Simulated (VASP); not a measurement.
**Relaxed cell of BaZn2As2 with and without spin-orbit coupling**

Aim: relax BaZn2As2 with and without spin-orbit coupling. The starting structure is a computed structure from the Materials Project. The first relaxation on each setting starts from this cell expanded by 3 % in volume.

Method: Kohn-Sham DFT with plane waves and PAW; PBEsol and PBEsol + spin-orbit coupling, in VASP 6.6.1.

### 1. The starting structure

The structure is tetragonal, space group I4/mmm (No. 139). The conventional cell has a = 4.108 Å, b = 4.108 Å, c = 13.622 Å, α = 90.00°, β = 90.00°, γ = 90.00°. Nearest to Ba lie 8 As at 3.46 Å. As has 4 Zn at 2.55 Å and 4 Ba at 3.46 Å nearest. Nearest to Zn lie 4 As at 2.55 Å. Farther neighbours are not listed.

### 2. Relaxation without spin-orbit coupling

This run starts from the cell of an earlier relaxation, which isn't shown; the restart sets up the plane waves anew.

The input, INCAR:

```
SYSTEM = BaZn2As2
PREC = Accurate
ENCUT = 450
EDIFF = 1E-06
NELM = 100
ISMEAR = 1
SIGMA = 0.15
LREAL = .FALSE.
ALGO = Normal
GGA = PS
NBANDS = 28
LORBIT = 11
LWAVE = .FALSE.
LCHARG = .FALSE.
KPAR = 8
IBRION = 2
NSW = 50
ISIF = 3
EDIFFG = -0.006
LASPH = .TRUE.
```

The input, POSCAR:

```
BaZn2As2
1.0
    0.0000000000     -4.1012778917      0.0000000000
   -4.1012778917      0.0000000000      0.0000000000
    2.0506389458     -2.0506389458     -6.6554876414
Ba As Zn
1 2 2
Direct
    0.0000000000      0.0000000000      0.0000000000
    0.3645481013      0.6354518987      0.2709037973
    0.6354518987      0.3645481013      0.7290962027
    0.2500000000      0.2500000000      0.5000000000
    0.7500000000      0.7500000000      0.5000000000
```

The input, KPOINTS:

```
Automatic mesh
0
Gamma
6 6 6
0 0 0
```

Potentials, in the order of the species: Ba_sv, As and Zn (PBE family, release 64).

The run is started by

```
$ mpirun -np 8 vasp_std
```

Log:

```text
[banner, memory and clock lines left out]
running    8 mpi-ranks, on    1 nodes
 distrk:  each k-point on    1 cores,    8 groups
 distr:  one band on    1 cores,    1 groups

 POSCAR found type information on POSCAR BaAsZn
 POSCAR found :  3 types and       5 ions
|                                                                             |
|           W    W    AA    RRRRR   N    N  II  N    N   GGGG   !!!           |
|           W    W   A  A   R    R  NN   N  II  NN   N  G    G  !!!           |
|           W    W  A    A  R    R  N N  N  II  N N  N  G       !!!           |
|           W WW W  AAAAAA  RRRRR   N  N N  II  N  N N  G  GGG   !            |
|           WW  WW  A    A  R   R   N   NN  II  N   NN  G    G                |
|           W    W  A    A  R    R  N    N  II  N    N   GGGG   !!!           |
|                                                                             |
|     For optimal performance we recommend to set                             |
|       NCORE = 2 up to number-of-cores-per-socket                            |
|     NCORE specifies how many cores store one orbital (NPAR=cpu/NCORE).      |
|     This setting can greatly improve the performance of VASP for DFT.       |
|     The default, NCORE=1 might be grossly inefficient on modern             |
|     multi-core architectures or massively parallel machines. Do your        |
|     Unfortunately you need to use the default for GW and RPA                |
|     calculations (for HF NCORE is supported but not extensively tested      |
|     yet).                                                                   |
|                                                                             |

|                                                                             |
|               ----> ADVICE to this user running VASP <----                  |
|                                                                             |
|     You enforced a specific xc type in the INCAR file but a different       |
|     [... a line on the potential file left out ...]
|     I HOPE YOU KNOW WHAT YOU ARE DOING!                                     |
|                                                                             |

 LDA part: xc-table for (Slater+PW92), standard interpolation
 POSCAR, INCAR and KPOINTS ok, starting setup
 FFT: planning ... GRIDC
 FFT: planning ... GRID_SOFT
 FFT: planning ... GRID
 WAVECAR not read
 entering main loop
       N       E                     dE             d eps       ncg     rms          rms(c)
DAV:   1     0.292839468245E+03    0.29284E+03   -0.18691E+04  1680   0.156E+03
DAV:   2     0.956362877193E+01   -0.28328E+03   -0.27376E+03  1728   0.343E+02
DAV:   3    -0.191317660565E+02   -0.28695E+02   -0.28148E+02  2004   0.116E+02
DAV:   4    -0.199956339748E+02   -0.86387E+00   -0.86062E+00  2256   0.170E+01
DAV:   5    -0.200093418607E+02   -0.13708E-01   -0.13700E-01  2116   0.212E+00    0.708E+00
DAV:   6    -0.187467920737E+02    0.12625E+01   -0.57942E+00  2132   0.479E+01    0.576E+00
DAV:   7    -0.187419751081E+02    0.48170E-02   -0.14718E+00  1876   0.946E+00    0.280E+00
DAV:   8    -0.187324765510E+02    0.94986E-02   -0.47555E-02  2332   0.205E+00    0.855E-01
DAV:   9    -0.187302800577E+02    0.21965E-02   -0.81371E-03  2116   0.143E+00    0.964E-02
DAV:  10    -0.187303136896E+02   -0.33632E-04   -0.90986E-04  1900   0.236E-01    0.566E-02
DAV:  11    -0.187303538015E+02   -0.40112E-04   -0.12190E-04  2264   0.872E-02    0.221E-02
DAV:  12    -0.187303598594E+02   -0.60579E-05   -0.20090E-05  1900   0.480E-02    0.573E-03
DAV:  13    -0.187303600655E+02   -0.20606E-06   -0.23608E-06  1496   0.118E-02
   1 F= -.18730360E+02 E0= -.18730162E+02  d E =-.187304E+02
 curvature:   0.00 expect dE= 0.000E+00 dE for cont linesearch  0.000E+00
 trial: gam= 0.00000 g(F)=  0.300E-05 g(S)=  0.410E-05 ort = 0.000E+00 (trialstep = 0.100E+01)
 search vector abs. value=  0.710E-05
 reached required accuracy - stopping structural energy minimisation
```

It took 8.2 s on 8 MPI ranks of Intel Xeon Platinum 8488C (Sapphire Rapids), shared host; peak memory 2 GiB; 61 s of CPU time.

The logs omit lines about the potential files and the build; timing stands in the text.

Parts of OUTCAR (step 2):

```text
ion  position               nearest neighbor table
   1  0.000  0.000  0.000-   2 3.41   3 3.41   3 3.41   2 3.41   3 3.41   2 3.41   2 3.41   3 3.41

  LATTYP: Found a body centered tetragonal cell.
 ALAT       =     4.1012778917
 C/A-ratio  =     3.2455677558

 Subroutine GETGRP returns: Found 16 space group operations
 (whereof 16 operations were pure point group operations)

The static configuration has the point symmetry D_4h.

 Found     30 irreducible k-points:

   k-points           NKPTS =     30   k-points in BZ     NKDIM =     30   number of bands    NBANDS=     28

   dimension x,y,z NGX =    28 NGY =   28 NGZ =   50
   dimension x,y,z NGXF=    56 NGYF=   56 NGZF=  100

   ENCUT  =  450.0 eV  33.07 Ry    5.75 a.u.   7.09  7.09 12.56*2*pi/ulx,y,z

   NELECT =      44.0000    total number of electrons

 k-points in reciprocal lattice and weights: Automatic mesh
   0.00000000  0.00000000  0.00000000       0.005
   0.16666667  0.00000000  0.00000000       0.037
   0.33333333  0.00000000  0.00000000       0.037
   0.50000000  0.00000000 -0.00000000       0.019
   0.16666667  0.16666667  0.00000000       0.019
   0.33333333  0.16666667  0.00000000       0.074
   0.50000000  0.16666667 -0.00000000       0.074
  -0.33333333  0.16666667  0.00000000       0.074
  -0.16666667  0.16666667  0.00000000       0.037
[...]
-0.16666667  0.16666667  0.33333333       0.019
   0.00000000  0.00000000  0.50000000       0.005

 average (electrostatic) potential at core
       1 -36.3450       2 -50.0879       3 -50.0879       4 -35.6914       5 -35.6914

 E-fermi :   3.7445

 k-point     1 :       0.0000    0.0000    0.0000
  band No.  band energies     occupation
    ...
     17      -1.4252      2.00000
     18       1.2930      2.00000
     19       1.2930      2.00000
     20       3.6726      1.71768
     21       3.6726      1.71768
     22       4.0042     -0.03441
     23       4.1248     -0.00198
     24       4.4788     -0.00000
     25       5.1669     -0.00000
     26       5.9826     -0.00000
    ...

 k-point     2 :       0.1667    0.0000    0.0000
  band No.  band energies     occupation
    ...
     18       0.2866      2.00000
     19       1.5601      2.00000
     20       2.1917      2.00000
     21       3.4327      2.01228
     22       3.6778      1.67659
     23       4.7005     -0.00000
     24       5.2569     -0.00000
     25       6.1739     -0.00000
     26       6.5825     -0.00000
     27       7.2266      0.00000
    ...

 k-point     3 :       0.3333    0.0000    0.0000
  band No.  band energies     occupation
    ...
     18      -0.9888      2.00000
     19       1.3985      2.00000
     20       2.1687      2.00000
     21       2.9525      2.00000
     22       3.0718      2.00000
     23       5.2546     -0.00000
     24       5.3227     -0.00000
     25       6.2216     -0.00000
     26       7.3466      0.00000
     27       7.7606      0.00000
    ...

  Total       -0.0115534     -0.0115534     -0.0125486      0.0000000      0.0000000     -0.0000000
  in kB       -0.1653491     -0.1653491     -0.1795919      0.0000000      0.0000000     -0.0000000
  external PRESSURE =      -0.1700967 kB  Pullay stress =       0.0000000 kB

  energy-cutoff  :      450.00
  volume of cell :      111.95
      direct lattice vectors                 reciprocal lattice vectors
     0.000000000 -4.101277892  0.000000000     0.000000000 -0.243826443  0.075125975
    -4.101277892  0.000000000  0.000000000    -0.243826443  0.000000000 -0.075125975
     2.050638946 -2.050638946 -6.655487641     0.000000000  0.000000000 -0.150251951

 POSITION                                       TOTAL-FORCE (eV/Angst)
 -----------------------------------------------------------------------------------
      0.00000      0.00000      0.00000         0.000000     -0.000000      0.000000
     -2.05064     -2.05064     -1.80300         0.000000     -0.000000      0.005578
      0.00000     -4.10128     -4.85249        -0.000000      0.000000     -0.005578
     -0.00000     -2.05064     -3.32774         0.000000     -0.000000     -0.000000
     -2.05064     -4.10128     -3.32774        -0.000000      0.000000      0.000000
 -----------------------------------------------------------------------------------
    total drift:                               -0.000000     -0.000000     -0.000000

  FREE ENERGIE OF THE ION-ELECTRON SYSTEM (eV)
  ---------------------------------------------------
  free  energy   TOTEN  =       -18.7303600655 eV

  energy  without entropy=      -18.7297655798  energy(sigma->0) =      -18.73016190

 reached required accuracy - stopping structural energy minimisation

 total charge
# of ion       s       p       d       tot
------------------------------------------
    1        2.006   5.577   0.325   7.908
    2        1.224   1.569   0.024   2.817
    3        1.224   1.569   0.024   2.817
    4        0.547   0.464   9.761  10.773
    5        0.547   0.464   9.761  10.773
--------------------------------------------------
tot          5.548   9.644  19.895  35.088

[... 3 further parts left out ...]
```

CONTCAR:

```
BaZn2As2
   1.00000000000000
     0.0000000000000000   -4.1012778916999997    0.0000000000000000
    -4.1012778916999997    0.0000000000000000    0.0000000000000000
     2.0506389457999998   -2.0506389457999998   -6.6554876413999997
  Ba              As              Zn
     1     2     2
Direct
     0.0000000000000000    0.0000000000000000    0.0000000000000000
     0.3645481013000023    0.6354518986999977    0.2709037973000008
     0.6354518986999977    0.3645481013000023    0.7290962026999992
     0.2500000000000000    0.2500000000000000    0.5000000000000000
     0.7500000000000000    0.7500000000000000    0.5000000000000000
```

The run shows no gap at this level; if that holds and bands cross the Fermi level widely, this k-mesh is coarse for it. The PAW data sets were made with PBE, which is usual practice but a small mismatch for other functionals. The run keeps the 16 symmetry operations of its start, so it cannot find a distortion of lower symmetry.

Without spin-orbit coupling the relaxed cell holds 22.390 Å³ an atom, with a = 4.101 Å and c = 13.311 Å.

### 3. Relaxation with spin-orbit coupling

Against step 2 the input has LNONCOLLINEAR = .TRUE., MAGMOM = 0 0 0 0 0 0 0 0 0 0 0 0 0 0 0, GGA_COMPAT = .FALSE. and LSORBIT = .TRUE. (also changed: NBANDS). This run starts from the cell of an earlier relaxation, which isn't shown; the restart sets up the plane waves anew.

Changes to INCAR since step 2:

```diff
@@ -10,3 +10,8 @@
 GGA = PS
-NBANDS = 28
+LNONCOLLINEAR = .TRUE.
+MAGMOM = 0 0 0 0 0 0 0 0 0 0 0 0 0 0 0
+NBANDS = 56
+GGA_COMPAT = .FALSE.
+LASPH = .TRUE.
+LSORBIT = .TRUE.
 LORBIT = 11
@@ -19,2 +24 @@
 EDIFFG = -0.006
-LASPH = .TRUE.
```

The input, POSCAR:

```
BaZn2As2
1.0
    0.0000000000     -4.0973748951      0.0000000000
   -4.0973748951      0.0000000000      0.0000000000
    2.0486874475     -2.0486874475     -6.6694835283
Ba As Zn
1 2 2
Direct
    0.0000000000      0.0000000000      0.0000000000
    0.3644836047      0.6355163953      0.2710327906
    0.6355163953      0.3644836047      0.7289672094
    0.2500000000      0.2500000000      0.5000000000
    0.7500000000      0.7500000000      0.5000000000
```

KPOINTS is that of step 2.

The run is started by

```
$ mpirun -np 8 vasp_ncl
```

Log:

```text
[banner, memory and clock lines left out]
running    8 mpi-ranks, on    1 nodes
[...]
[... a notice as in an earlier step ...]

 [... a notice as in an earlier step ...]

 LDA part: xc-table for (Slater+PW92), standard interpolation
 POSCAR, INCAR and KPOINTS ok, starting setup
[...]
entering main loop
       N       E                     dE             d eps       ncg     rms          rms(c)
DAV:   1     0.341351914285E+03    0.34135E+03   -0.17623E+04  3360   0.155E+03
DAV:   2     0.256526163825E+02   -0.31570E+03   -0.30243E+03  3376   0.382E+02
DAV:   3    -0.179611302296E+02   -0.43614E+02   -0.42726E+02  3840   0.145E+02
DAV:   4    -0.201821439919E+02   -0.22210E+01   -0.22069E+01  4496   0.274E+01
[...]
DAV:  12    -0.189624078229E+02   -0.25024E-04   -0.35323E-05  3728   0.404E-02    0.126E-02
DAV:  13    -0.189624107916E+02   -0.29687E-05   -0.41653E-06  3928   0.202E-02    0.279E-03
DAV:  14    -0.189624107746E+02    0.17023E-07   -0.52882E-07  2376   0.521E-03
   1 F= -.18962411E+02 E0= -.18962176E+02  d E =-.189624E+02  mag=    -0.0000    -0.0000     0.0000
[... from here on, the cycles between the ionic steps are left out ...]
   2 F= -.18962427E+02 E0= -.18962185E+02  d E =-.161159E-04  mag=     0.0000     0.0000     0.0000
   3 F= -.18962427E+02 E0= -.18962186E+02  d E =-.160112E-04  mag=    -0.0000    -0.0000     0.0000
   4 F= -.18962427E+02 E0= -.18962185E+02  d E =-.160003E-04  mag=    -0.0000    -0.0000     0.0000
   5 F= -.18962431E+02 E0= -.18962183E+02  d E =-.456629E-05  mag=     0.0000     0.0000    -0.0000
 trial-energy change:   -0.000005  1 .order   -0.000005   -0.000006   -0.000004
 step:   3.2379(harm=  3.2379)  dis= 0.00124  next Energy=   -18.962436 (dE=-0.969E-05)
 reached required accuracy - stopping structural energy minimisation
```

Wall time 83 s (8 MPI ranks); peak memory 4.4 GiB; 11 min of CPU time.

From OUTCAR (step 3):

```text
  Total       -0.0009121     -0.0009121     -0.0101633      0.0000000      0.0000000     -0.0000000
  in kB       -0.0130614     -0.0130614     -0.1455423      0.0000000      0.0000000     -0.0000000
  external PRESSURE =      -0.0572217 kB  Pullay stress =       0.0000000 kB

 POSITION                                       TOTAL-FORCE (eV/Angst)
 -----------------------------------------------------------------------------------
     -0.00000     -0.00000     -0.00000         0.000000     -0.000000      0.000000
     -2.04832     -2.04832     -1.80628         0.000000     -0.000000      0.003912
     -0.00000     -4.09664     -4.86024        -0.000000      0.000000     -0.003912
     -0.00000     -2.04832     -3.33326         0.000000      0.000000      0.000000
     -2.04832     -4.09664     -3.33326        -0.000000     -0.000000      0.000000
 -----------------------------------------------------------------------------------
    total drift:                               -0.000000     -0.000000      0.000000

  FREE ENERGIE OF THE ION-ELECTRON SYSTEM (eV)
  ---------------------------------------------------
  free  energy   TOTEN  =       -18.9624313412 eV

  energy  without entropy=      -18.9616858430  energy(sigma->0) =      -18.96218284

 magnetization (x)
# of ion       s       p       d       tot
------------------------------------------
    1        0.000   0.000   0.000   0.000
    2        0.000  -0.000   0.000  -0.000
    3        0.000   0.000   0.000   0.000
    4        0.000  -0.000   0.000  -0.000
    5        0.000  -0.000   0.000  -0.000
--------------------------------------------------
tot          0.000  -0.000   0.000  -0.000

 magnetization (y)
# of ion       s       p       d       tot
------------------------------------------
    1       -0.000   0.000   0.000  -0.000
    2        0.000   0.000   0.000   0.000
    3        0.000  -0.000  -0.000  -0.000
    4        0.000   0.000   0.000   0.000
    5        0.000   0.000   0.000   0.000
--------------------------------------------------
tot          0.000  -0.000   0.000  -0.000

 magnetization (z)
# of ion       s       p       d       tot
------------------------------------------
    1        0.000   0.000   0.000   0.000
    2        0.000   0.000   0.000   0.000
    3        0.000   0.000   0.000   0.000
    4        0.000   0.000   0.000   0.000
    5        0.000   0.000   0.000   0.000
--------------------------------------------------
tot          0.000   0.000   0.000   0.000

[... 1 part as in an earlier step ...]

[... 3 further parts left out ...]
[key lines of the parts left out:]
E-fermi :   3.7684
```

With spin-orbit coupling the relaxed cell holds 22.376 Å³ an atom, with a = 4.097 Å and c = 13.333 Å.

### 4. Comparison

```
                        run  volume (Å³/atom)   a (Å)    c (Å)  pressure left (GPa)  core minutes
without spin-orbit coupling             22.39  4.1013   13.311               -0.017          9.76
   with spin-orbit coupling            22.376  4.0966  13.3331               -0.006          56.3
```

Core minutes are wall time times ranks, summed over the relaxations behind a row (those for a bulk modulus apart), on shared hosts.

### 5. Outcome

```
volume without spin-orbit coupling : 22.390 Å³/atom
volume with spin-orbit coupling    : 22.376 Å³/atom
```

**Reading.** The run with spin-orbit coupling gives a volume -0.06 % from the one without (a -0.11 % and c +0.17 %). The relaxations stop with -0.017 and -0.006 GPa left; at a bulk modulus of 50 GPa, to name a scale, that difference alone shifts the volume by 0.02 %. The k mesh isn't tested here. GGA_COMPAT also differs between the two, which alone can make a change this small. Further runs on this material are not shown.

[Lines on the potential files, build, host, timing and source positions are cut from VASP's logs without a mark.]

[Logs are printed without paths, hosts, clocks, repeated set-up lines and the standing remarks that a program may print on its own settings, such as how far it seeks lower states.]

[Hosts, paths, dates, database ids (printed as entryN), source tags and the programs' standing remarks are cut or masked in the printed files.]
